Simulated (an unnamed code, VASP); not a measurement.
# Cross-check of SnS2 (Berndtite-2T) between VASP and the unnamed code

One calculation is typed for both programs; each brings its own data sets. How far apart do they land? The cell is taken from a series of runs on this material, whose earlier steps may have relaxed, scaled, displaced or heated it; both programs get it as it stands. Other levels of theory on this material are compared in a session of their own.

Program: the unnamed code. Level of theory: plane waves, with VASP 6.6.1 beside it; PBE with D3(BJ). Results are calculated unless marked as measured.

### 1. Set-up

It takes space group P-3m1 (No. 164, trigonal). Conventional cell: a = 3.670 Å, b = 3.670 Å, c = 5.807 Å, α = 90.00°, β = 90.00°, γ = 120.00°. Nearest to S lie 3 Sn at 2.58 Å. Nearest to Sn lie 6 S at 2.58 Å. Farther neighbours and most contacts between anions are not listed.

### 2. The unnamed code: relaxation of cell and atoms, PBE with D3(BJ)

The unnamed code runs on its PAW soft_1 files.

The relaxed volume is the usual yardstick between codes: in a stiff, nearly cubic crystal its relative difference is about their pressure difference at one cell divided by the bulk modulus.

File input.yaml:

```yaml
crystal:
  lattice:
    - [3.6695426635, 0.0, 0.0]
    - [-1.8347713318, 3.1779171669, 0.0]
    - [0.0, 0.0, 5.8066488623]
  atoms:
    - { symbol: S, position: [0.3333333333, 0.6666666667, 0.2545807223] }
    - { symbol: S, position: [0.6666666667, 0.3333333333, 0.7454192777] }
    - { symbol: Sn, position: [0.0, 0.0, 0.0] }
kpoints:
  mp_grid: { grid: [12, 12, 8] }
hamiltonian:
  xc: pbe
  dispersion: d3bj
  pseudopotentials: { kind: paw, paw: { folder: soft_1 } }
scf:
  occupations: { method: fixed }
output:
  forces: true
  stress: true
  eigenvalues: true
relax:
  adjacent_minimum: "off"
  f_tol: 0.001
  max_steps: 60
  cell: { stress_tol: 0.01 }
```

Started as:

```bash
$ dft run input.yaml --threads 4 --pin off --max-ram 10240MiB --backend cpu --events-out ev --progress --plain --runs-dir out
```

Numbers of over 12 decimals in the logs are rounded to 6 here.

The log of the run:

```text
Engine: dft, aarch64-unknown-linux-gnu
Pseudopotentials: kind: paw
Pseudopotential: S, paw, valence charge 6, recommended cutoff 420 eV (normal), soft_1/S.paw
Pseudopotential: Sn, paw, valence charge 14, recommended cutoff 420 eV (normal), soft_1/Sn.paw
Functional definition: PBE
  parameter kappa = 0.804
  parameter beta = 0.066725
  exchange = pbe_x(kappa = kappa, mu = beta*pi^2/3)
  correlation = pbe_c(beta = beta)
Crystal: 3 atoms, lattice volume = 67.714 Å³
Basis set: ecut = 420 eV, 1327 PW (Γ), exchange–correlation on 50×50×80 points (8 copies of the dense FFT grid, shifted against one another)
Bands: 17, of which v1, the nominal top of the filled ones, is band 13 counted from 1 (12 counted from 0)
Symmetry: 12 space group operations
Space group: P-3m1 (ITA 164), of the structure as read, at distance tolerance 4.1e-5 Å
k-points: 131 of 1152
Non-local potential: S, projectors of the file, l = 0: 2, l = 1: 2, l = 2: 1
Non-local potential: Sn, projectors of the file, l = 0: 2, l = 1: 2, l = 2: 2, l = 3: 1
PAW form: soft (Blöchl's): semilocal exchange-correlation on the pseudo side does not see the compensation charge
PAW one-centre angular grid: S, 110 points (default); XC on 64 Gauss nodes
PAW one-centre angular grid: Sn, 590 points (default); XC on 64 Gauss nodes
Initial density: superposition of atomic densities (chi_scale 0.1, normalization cell, long waves kept (reshape's long-wave potential 0.08 eV rms))
Initial wavefunctions: pseudopotential atomic-orbital guess
Functional: x = pbe(κ = 0.804, μ = 0.219515), c = pbe(β = 0.066725)
SCF iter   1: F=—  HF=-7830.675256 eV  |F-HF|=—  |Δ(HF+E_count)|=         —  Δρ=3.21e-2  dr2=8.04e-1  ethr=3.10e-3  ⟨swp⟩=5.0  Hψ=10985  notcnv=0  defer=244
preconditioner: auto → Resta (q_TF=auto, 2.326 Å⁻¹)  ε∞=3.0  [insulator: Δε(μ)=1.399 eV  Ē_g=16.157 eV  n_scr=22 (ndim 8)  ℏωp=23.0 eV  f_vac=0.004  ε∞_Penn≈3.0]
SCF iter   2: F=—  HF=-7830.497465 eV  |F-HF|=—  |Δ(HF+E_count)|=   1.78e-1  Δρ=1.68e-2  dr2=1.83e-1  ethr=3.09e-3  ⟨swp⟩=2.0  Hψ=3475  notcnv=0  defer=224
SCF iter   3: F=—  HF=-7830.475505 eV  |F-HF|=—  |Δ(HF+E_count)|=   2.20e-2  Δρ=3.12e-3  dr2=5.27e-3  ethr=7.02e-4  ⟨swp⟩=2.0  Hψ=3160  notcnv=0  defer=257
SCF iter   4: F=—  HF=-7830.477768 eV  |F-HF|=—  |Δ(HF+E_count)|=   2.26e-3  Δρ=8.81e-4  dr2=1.02e-3  ethr=2.03e-5  ⟨swp⟩=3.6  Hψ=4707  notcnv=0  defer=256
SCF iter   5: F=—  HF=-7830.477500 eV  |F-HF|=—  |Δ(HF+E_count)|=   2.68e-4  Δρ=2.67e-4  dr2=8.01e-5  ethr=3.94e-6  ⟨swp⟩=3.0  Hψ=4042  notcnv=0  defer=257
SCF iter   6: F=—  HF=-7830.477595 eV  |F-HF|=—  |Δ(HF+E_count)|=   9.48e-5  Δρ=1.32e-4  dr2=2.70e-5  ethr=3.08e-7  ⟨swp⟩=2.4  Hψ=3783  notcnv=0  defer=257
SCF iter   7: F=—  HF=-7830.477589 eV  |F-HF|=—  |Δ(HF+E_count)|=   5.29e-6  Δρ=4.16e-5  dr2=1.61e-6  ethr=1.04e-7  ⟨swp⟩=2.0  Hψ=2879  notcnv=0  defer=257
SCF iter   8: F=-7830.477589 eV  HF=-7830.477589 eV  |F-HF|=6.21e-8  |Δ(HF+E_count)|=   3.61e-7  Δρ=7.22e-6  dr2=4.51e-8  ethr=3.85e-10  ⟨swp⟩=8.7  Hψ=16069  notcnv=0
SCF 1 converged in 8 iterations: F = -7830.477589 eV  dr2 = 4.51e-8
  greatest PAW one-centre occupation: 0.993 electrons in one spin orbital (limit 2), on the Sn atom at site 2 (counted from 0), in its partial waves of l = 2
relax step   1: F+E_penalty+E_count = -7830.47758917 eV  Δ(F+E_penalty+E_count) = +0.000e0 eV  max|allowed force component| = 4.355e-4 eV/Å  Δτ_max = 0.0000 Å  P = -0.001 GPa  Ω = 67.714 Å³  (8 SCF iters, dr2 threshold 1.00e-7 eV, accepted)
Initial density: handed on by an earlier stage of this run
Initial wavefunctions: pseudopotential atomic-orbital guess (no wavefunctions were taken with the density)
iter 1 solved again at ethr=2.05e-6 eV; its pass at ethr=3.10e-3 eV (dr2=5.32e-4 eV) is discarded
SCF iter   1: F=—  HF=-7830.477566 eV  |F-HF|=—  |Δ(HF+E_count)|=         —  Δρ=5.69e-6  dr2=2.48e-8  ethr=2.05e-6  ⟨swp⟩=3.2  Hψ=17004  notcnv=0  defer=256
eigensolver tolerance schedule: the retry pair's looser diagonalisation over-reported the residual by 21462.15 of it (diagonalisation noise at an unbounded share of the residual, at the tolerance the schedule requests for it); recorded, not acted on — ethr = c·dr2/N_el stays at c = 1.0e-1
preconditioner: auto → Resta (q_TF=auto, 2.326 Å⁻¹)  ε∞=3.1  [insulator: Δε(μ)=1.272 eV  Ē_g=16.033 eV  n_scr=22 (ndim 8)  ℏωp=23.0 eV  f_vac=0.018  ε∞_Penn≈3.1]
SCF iter   2: F=—  HF=-7830.477589 eV  |F-HF|=—  |Δ(HF+E_count)|=   2.34e-5  Δρ=4.93e-6  dr2=2.06e-8  ethr=9.54e-11  ⟨swp⟩=4.0  Hψ=6332  notcnv=0  defer=243
SCF iter   3: F=—  HF=-7830.477589 eV  |F-HF|=—  |Δ(HF+E_count)|=   3.10e-8  Δρ=2.00e-6  dr2=4.21e-9  ethr=7.93e-11  ⟨swp⟩=2.0  Hψ=3930  notcnv=0  defer=243
SCF iter   4: F=—  HF=-7830.477589 eV  |F-HF|=—  |Δ(HF+E_count)|=   1.56e-8  Δρ=1.79e-6  dr2=2.60e-9  ethr=1.62e-11  ⟨swp⟩=2.6  Hψ=3955  notcnv=0  defer=243
SCF iter   5: F=—  HF=-7830.477589 eV  |F-HF|=—  |Δ(HF+E_count)|=  4.57e-10  Δρ=9.30e-7  dr2=6.77e-10  ethr=9.98e-12  ⟨swp⟩=2.9  Hψ=4174  notcnv=0  defer=243
SCF iter   6: F=—  HF=-7830.477589 eV  |F-HF|=—  |Δ(HF+E_count)|=  1.67e-10  Δρ=3.99e-7  dr2=1.09e-10  ethr=2.61e-12  ⟨swp⟩=2.1  Hψ=3948  notcnv=0  defer=243
SCF iter   7: F=—  HF=-7830.477589 eV  |F-HF|=—  |Δ(HF+E_count)|=  3.27e-11  Δρ=1.18e-7  dr2=1.12e-11  ethr=1.00e-12  ⟨swp⟩=2.0  Hψ=3637  notcnv=0  defer=243
SCF iter   8: F=-7830.477589 eV  HF=-7830.477589 eV  |F-HF|=5.46e-12  |Δ(HF+E_count)|=    0.00e0  Δρ=6.69e-9  dr2=3.23e-14  ethr=1.00e-12  ⟨swp⟩=10.3  Hψ=16866  notcnv=0
SCF 2 converged in 8 iterations: F = -7830.477589 eV  dr2 = 3.23e-14
relax step   2: F+E_penalty+E_count = -7830.47758920 eV  Δ(F+E_penalty+E_count) = -2.925e-8 eV  max|allowed force component| = 4.433e-4 eV/Å  Δτ_max = 0.0000 Å  P = -0.002 GPa  Ω = 67.714 Å³  stress off target by 2.26e-3 GPa  SCF on the basis re-selected at this cell (its energy is not comparable with the rows above)  (8 SCF iters)
basis re-selected at this cell: Δ(F+E_penalty+E_count) = -2.925e-8 eV, ΔP = -0.000 GPa vs the last step (what re-selecting the basis moved, of the pressure what is left beyond the Pulay correction that the steps carried, after the strain that the cell walked since its last selection, with what the two solves' SCF thresholds leave and, on support functions, any second-order correction that the steps lacked; it is no m [...]
SCF converged after 8 iterations
Free energy (F): -7830.477589 eV
Harris-Foulkes:  -7830.477589 eV  (|F-HF|=5.46e-12)
Internal energy: -7830.477589 eV  (E = F + TS)
E sigma→0 (E₀):  -7830.477589 eV
Fermi energy:    6.714372 eV
--- Per-component energies (eV) ---
  E_band       = -116.245941
  E_kinetic    = 379.198443
  E_local      = -1708.997700  (includes V_loc(G=0)·N_el)
  E_nonlocal   = 214.456746
  E_hartree    = 794.925872
  E_xc         = -302.475740
  E_vxc        = -244.297601  (∫ρ·V_xc dr)
  E_paw        = -5589.097481  (= ΣΔE_a)
  E_vpaw       = -346.457871  (= ΣTr[D̂ρ^β])
  E_aug_tail   = 0.000295  (compensation charges beyond the density's cutoff)
  E_ewald      = -1617.503501
  E_disp       = -0.984524  (pairwise vdW)
  E_smearing   = -0.000000  (= −TS)
  E_closure    = -0.000000  (closes the sum)
  Σ components = -7830.477589   (vs F -7830.477589, Δ=0.00e0)
--- Forces (eV/Å), atoms counted from 1 ---
  atom   1  S      0.00000000     0.00000000     0.00044327
  atom   2  S     -0.00000000    -0.00000000    -0.00044327
  atom   3  Sn     0.00000000    -0.00000000     0.00000000
  max |Σ_I F_I| component: 9.25e-18 eV/Å
--- Stress (GPa, compression-positive) ---
       -0.002256       0.000000      -0.000000
        0.000000      -0.002256       0.000000
       -0.000000       0.000000      -0.000037
  P = ⅓ Tr σ = -0.0015 GPa (-0.015 kbar)
--- Band table (eV; the first three rows and the last of 131) ---
  k-point 0: bands = [... 9 lower, 5.9674, 6.2049, 6.2049, 6.7090, 8.4072, 10.2116, 12.0027, 12.0027]
  k-point 1: bands = [... 9 lower, 5.9439, 6.2371, 6.2371, 6.3451, 8.6859, 10.2253, 11.9556, 11.9556]
  k-point 2: bands = [... 9 lower, 5.9020, 5.9020, 6.3001, 6.3001, 9.1544, 10.2563, 11.8464, 11.8464]
  k-point 130: bands = [... 9 lower, 2.5560, 3.0515, 6.3317, 6.3317, 9.6213, 11.9048, 11.9048, 13.5741]
--- Relaxed structure (1 steps of the walk, 1 accepted, 1 SCFs on fresh bases) ---
  F+E_penalty+E_count = -7830.47758920 eV   max|allowed force component| = 4.433e-4 eV/Å   (the final SCF, on the basis selected at the relaxed cell)
  cell:  # Å, volume = 67.7143 Å³
    - [3.669543, 2.886752922946325e-11, 0.0]
    - [-1.834771, 3.177917, 0.0]
    - [0.0, 0.0, 5.8066488623]
  atoms:
    - { symbol: S, position: [0.333333, 0.666667, 0.2545807223] }
    - { symbol: S, position: [0.666667, 0.333333, 0.745419] }
    - { symbol: Sn, position: [0.0, 0.0, 0.0] }
```

Elapsed: 5 s, on 4 threads of Arm Neoverse V2, shared host; peak memory 0.43 GiB.

In the SCF lines HF is the Harris–Foulkes energy and dr2 the Hartree energy of the density residual, in eV; the loop may stop once dr2 is under the threshold and the program's other checks hold. Hψ counts applications of the Hamiltonian.

### 3. VASP: relaxation of cell and atoms, PBE with D3(BJ)

The same cell, functional and mesh now go to VASP, with its own data sets.

Lines of VASP's logs that name or quote its potential files are left out.

File INCAR:

```
SYSTEM = SnS2
PREC = Accurate
ENCUT = 500
EDIFF = 1E-07
NELM = 120
ISMEAR = 0
SIGMA = 0.01
LREAL = .FALSE.
ALGO = Normal
GGA = PE
IVDW = 12
NBANDS = 19
LORBIT = 11
LWAVE = .FALSE.
LCHARG = .FALSE.
ISIF = 3
IBRION = 2
NSW = 80
EDIFFG = -0.005
LASPH = .TRUE.
GGA_COMPAT = .FALSE.
NELMIN = 4
EFERMI = MIDGAP
KPAR = 2
```

File POSCAR:

```
SnS2
1.0
    3.6695430000      0.0000000000      0.0000000000
   -1.8347710000      3.1779170000      0.0000000000
    0.0000000000      0.0000000000      5.8066490000
S Sn
2 1
Direct
    0.3333331901      0.6666665618      0.2545807401
    0.6666665374      0.3333334382      0.7454192599
    0.0000000000      0.0000000000      0.0000000000
```

File KPOINTS:

```
Automatic mesh
0
Gamma
12 12 8
0 0 0
```

PAW data sets: S and Sn_d (PBE family, release 64).

Started as:

```bash
$ mpirun -np 2 vasp_std
```

The log of the run:

```text
[banner, memory and clock lines left out]
running    2 mpi-ranks, on    1 nodes
 distrk:  each k-point on    1 cores,    2 groups
 distr:  one band on    1 cores,    1 groups

 POSCAR found type information on POSCAR S Sn
 POSCAR found :  2 types and       3 ions
 LDA part: xc-table for (Slater+PW92), standard interpolation
 POSCAR, INCAR and KPOINTS ok, starting setup
 FFT: planning ... GRIDC
 FFT: planning ... GRID_SOFT
 FFT: planning ... GRID
 WAVECAR not read
 entering main loop
       N       E                     dE             d eps       ncg     rms          rms(c)
DAV:   1     0.208170412604E+03    0.20817E+03   -0.12255E+04  5118   0.159E+03
DAV:   2     0.106782685600E+02   -0.19749E+03   -0.19056E+03  5354   0.404E+02
DAV:   3    -0.127882054235E+02   -0.23466E+02   -0.22847E+02  6140   0.120E+02
DAV:   4    -0.136320974136E+02   -0.84389E+00   -0.84206E+00  6193   0.239E+01
DAV:   5    -0.136543633161E+02   -0.22266E-01   -0.22264E-01  7204   0.397E+00    0.863E+00
DAV:   6    -0.131768816102E+02    0.47748E+00   -0.10271E+00  7591   0.111E+01    0.624E+00
DAV:   7    -0.131541484827E+02    0.22733E-01   -0.28619E-01  6008   0.341E+00    0.209E+00
DAV:   8    -0.131538063021E+02    0.34218E-03   -0.26750E-02  6621   0.161E+00    0.646E-01
DAV:   9    -0.131542073452E+02   -0.40104E-03   -0.28286E-03  5784   0.409E-01    0.161E-01
DAV:  10    -0.131542011824E+02    0.61628E-05   -0.37161E-04  6506   0.136E-01    0.746E-02
DAV:  11    -0.131542545337E+02   -0.53351E-04   -0.80498E-05  5350   0.559E-02    0.236E-02
DAV:  12    -0.131542543279E+02    0.20573E-06   -0.35887E-06  6614   0.133E-02    0.155E-02
DAV:  13    -0.131542562311E+02   -0.19031E-05   -0.38603E-06  5383   0.143E-02    0.566E-03
DAV:  14    -0.131542562336E+02   -0.25079E-08   -0.97231E-08  5077   0.231E-03
   1 F= -.14138547E+02 E0= -.14138547E+02  d E =-.141385E+02
[...]
2 F= -.14138567E+02 E0= -.14138567E+02  d E =-.200882E-04
[...]
3 F= -.14138597E+02 E0= -.14138597E+02  d E =-.501730E-04
[...]
4 F= -.14138597E+02 E0= -.14138597E+02  d E =-.502907E-04
[...]
5 F= -.14138603E+02 E0= -.14138603E+02  d E =-.562755E-05
 trial-energy change:   -0.000006  1 .order   -0.000006   -0.000008   -0.000004
 step:   1.7844(harm=  1.7844)  dis= 0.00070  next Energy=   -14.138605 (dE=-0.780E-05)
 bond charge predicted
       N       E                     dE             d eps       ncg     rms          rms(c)
DAV:   1    -0.131523219761E+02    0.17489E-03   -0.39784E-04  6106   0.191E-01    0.160E-02
DAV:   2    -0.131523165018E+02    0.54743E-05   -0.25705E-05  6501   0.522E-02    0.831E-03
DAV:   3    -0.131523148909E+02    0.16109E-05   -0.38236E-06  6640   0.270E-02    0.330E-03
DAV:   4    -0.131523150195E+02   -0.12862E-06   -0.34836E-07  4477   0.645E-03    0.176E-03
DAV:   5    -0.131523152114E+02   -0.19188E-06   -0.52100E-08  2666   0.299E-03    0.511E-04
DAV:   6    -0.131523152740E+02   -0.62622E-07   -0.24367E-08  2549   0.159E-03
   6 F= -.14138605E+02 E0= -.14138605E+02  d E =-.730923E-05
 curvature:  -0.93 expect dE=-0.191E-05 dE for cont linesearch -0.151E-10
 trial: gam= 0.24580 g(F)=  0.285E-06 g(S)=  0.176E-05 ort =-0.121E-07 (trialstep = 0.108E+01)
 search vector abs. value=  0.259E-05
 reached required accuracy - stopping structural energy minimisation
```

Hardware: 2 MPI ranks of Intel Xeon Platinum 8375C at 2.90GHz (Ice Lake), shared host.

From OUTCAR (step 3):

```text
ion  position               nearest neighbor table
   1  0.333  0.667  0.255-   3 2.58   3 2.58   3 2.58
   2  0.667  0.333  0.745-   3 2.58   3 2.58   3 2.58
   3  0.000  0.000  0.000-   1 2.58   2 2.58   2 2.58   1 2.58   1 2.58   2 2.58

  LATTYP: Found a hexagonal cell.
 ALAT       =     3.6695430000
 C/A-ratio  =     1.5823902322

 Subroutine GETGRP returns: Found 12 space group operations
 (whereof 12 operations were pure point group operations)

The static configuration has the point symmetry D_3d.

 Found    131 irreducible k-points:

   k-points           NKPTS =    131   k-points in BZ     NKDIM =    131   number of bands    NBANDS=     19

   dimension x,y,z NGX =    28 NGY =   28 NGZ =   42
   dimension x,y,z NGXF=    56 NGYF=   56 NGZF=   84

   ENCUT  =  500.0 eV  36.75 Ry    6.06 a.u.   6.69  6.69 10.59*2*pi/ulx,y,z

   NELECT =      26.0000    total number of electrons

 k-points in reciprocal lattice and weights: Automatic mesh
   0.00000000  0.00000000  0.00000000       0.001
   0.08333333  0.00000000  0.00000000       0.005
   0.16666667  0.00000000  0.00000000       0.005
   0.25000000  0.00000000  0.00000000       0.005
   0.33333333  0.00000000  0.00000000       0.005
   0.41666667  0.00000000  0.00000000       0.005
   0.50000000  0.00000000  0.00000000       0.003
   0.08333333  0.08333333  0.00000000       0.005
   0.16666667  0.08333333  0.00000000       0.010
[...]
0.33333333  0.25000000  0.50000000       0.010
   0.33333333  0.33333333  0.50000000       0.002

 Edisp (eV)   -0.98611

 average (electrostatic) potential at core
       1 -85.7127       2 -85.7127       3-101.7513

 E-fermi :   5.5018

 k-point     1 :       0.0000    0.0000    0.0000
  band No.  band energies     occupation
    ...
      9       4.1287      2.00000
     10       4.1287      2.00000
     11       4.3660      2.00000
     12       4.3660      2.00000
     13       4.8489      2.00000
     14       6.5980      0.00000
     15       8.3858      0.00000
     16      10.1795      0.00000
     17      10.1795      0.00000
     18      13.8224      0.00000
    ...

 k-point     2 :       0.0833    0.0000    0.0000
  band No.  band energies     occupation
    ...
      9       3.4015      2.00000
     10       3.8200      2.00000
     11       4.1008      2.00000
     12       4.5340      2.00000
     13       4.8569      2.00000
     14       7.0638      0.00000
     15       8.7817      0.00000
     16       9.9677      0.00000
     17      10.3180      0.00000
     18      13.6297      0.00000
    ...

 k-point     3 :       0.1667    0.0000    0.0000
  band No.  band energies     occupation
    ...
      9       2.2642      2.00000
     10       3.3574      2.00000
     11       3.3699      2.00000
     12       4.6326      2.00000
     13       4.7960      2.00000
     14       7.5674      0.00000
     15       9.2060      0.00000
     16      10.1943      0.00000
     17      10.6226      0.00000
     18      12.6461      0.00000
    ...

 Edisp (eV)   -0.98629

  Total       0.00222     0.00222    -0.00999     0.00000    -0.00000     0.00000
  in kB       0.05259     0.05259    -0.23691     0.00000    -0.00000     0.00000
  external pressure =       -0.04 kB  Pullay stress =        0.00 kB

  energy-cutoff  :      500.00
  volume of cell :       67.58
      direct lattice vectors                 reciprocal lattice vectors
     3.666536090 -0.000000000  0.000000000     0.272736985  0.157464752 -0.000000000
    -1.833267546  3.175312941 -0.000000000     0.000000000  0.314929589 -0.000000000
     0.000000000  0.000000000  5.805030309    -0.000000000 -0.000000000  0.172264389

 POSITION                                       TOTAL-FORCE (eV/Angst)
 -----------------------------------------------------------------------------------
     -0.00000      2.11687      1.47837        -0.000000      0.000000      0.001720
      1.83327      1.05844      4.32666         0.000000     -0.000000     -0.001720
      0.00000      0.00000      0.00000        -0.000000     -0.000000      0.000000
 -----------------------------------------------------------------------------------
    total drift:                                0.000510     -0.000000     -0.000000

  FREE ENERGIE OF THE ION-ELECTRON SYSTEM (eV)
  ---------------------------------------------------
  free  energy   TOTEN  =       -14.1386045037 eV

  energy  without entropy=      -14.1386045037  energy(sigma->0) =      -14.13860450

 reached required accuracy - stopping structural energy minimisation

 total charge
# of ion       s       p       d       tot
------------------------------------------
    1        1.367   2.333   0.000   3.700
    2        1.367   2.333   0.000   3.700
    3        1.022   1.031  10.139  12.193
--------------------------------------------------
tot          3.756   5.698  10.139  19.593

[... 3 further parts left out ...]
```

The run keeps the 12 symmetry operations of its start, so it cannot find a distortion of lower symmetry.

### 4. Comparison

Known differences besides the potentials themselves: fixed occupations in the unnamed code, narrow Gaussian smearing in VASP; the cutoff is 420 eV in the unnamed code and 500 eV in VASP; the unnamed code adds a Pulay correction to the stress that steers its cell, VASP none. Total energies have different zeros and are not compared.

The two programs side by side:

| quantity | unnamed code | VASP | difference |
| --- | --- | --- | --- |
| volume (Å³) | 67.71 | 67.58 | +0.19 % |
| edge a after relaxation, in the typed setting (Å) | 3.670 | 3.667 | +0.08 % |
| edge c after relaxation, in the typed setting (Å) | 5.807 | 5.805 | +0.03 % |

### 5. Results

```json
{
 "difference in volume (relaxation of cell and atoms, PBE with D3(BJ))": "0.19 %"
}
```

What this shows: The difference in volume is 0.19 % (relaxation of cell and atoms, PBE with D3(BJ)), within the 1.2 % picked in this series as the mark of a large difference, as far as the stopping tolerances let one tell. 12 further pairs of this series are not shown here. Such differences can come from data sets, numerical settings and the points named under the comparisons, not from the functional's error against experiment.

[Lines on the potential files, build, host, timing and source positions are cut from VASP's logs without a mark.]

[Logs are printed without paths, hosts, clocks, repeated set-up lines and the standing remarks that a program may print on its own settings, such as how far it seeks lower states.]

[Hosts, paths, dates, database ids (printed as entryN), source tags and the programs' standing remarks are cut or masked in the printed files.]

[VASP runs that did not converge can be left out without a line of their own.]
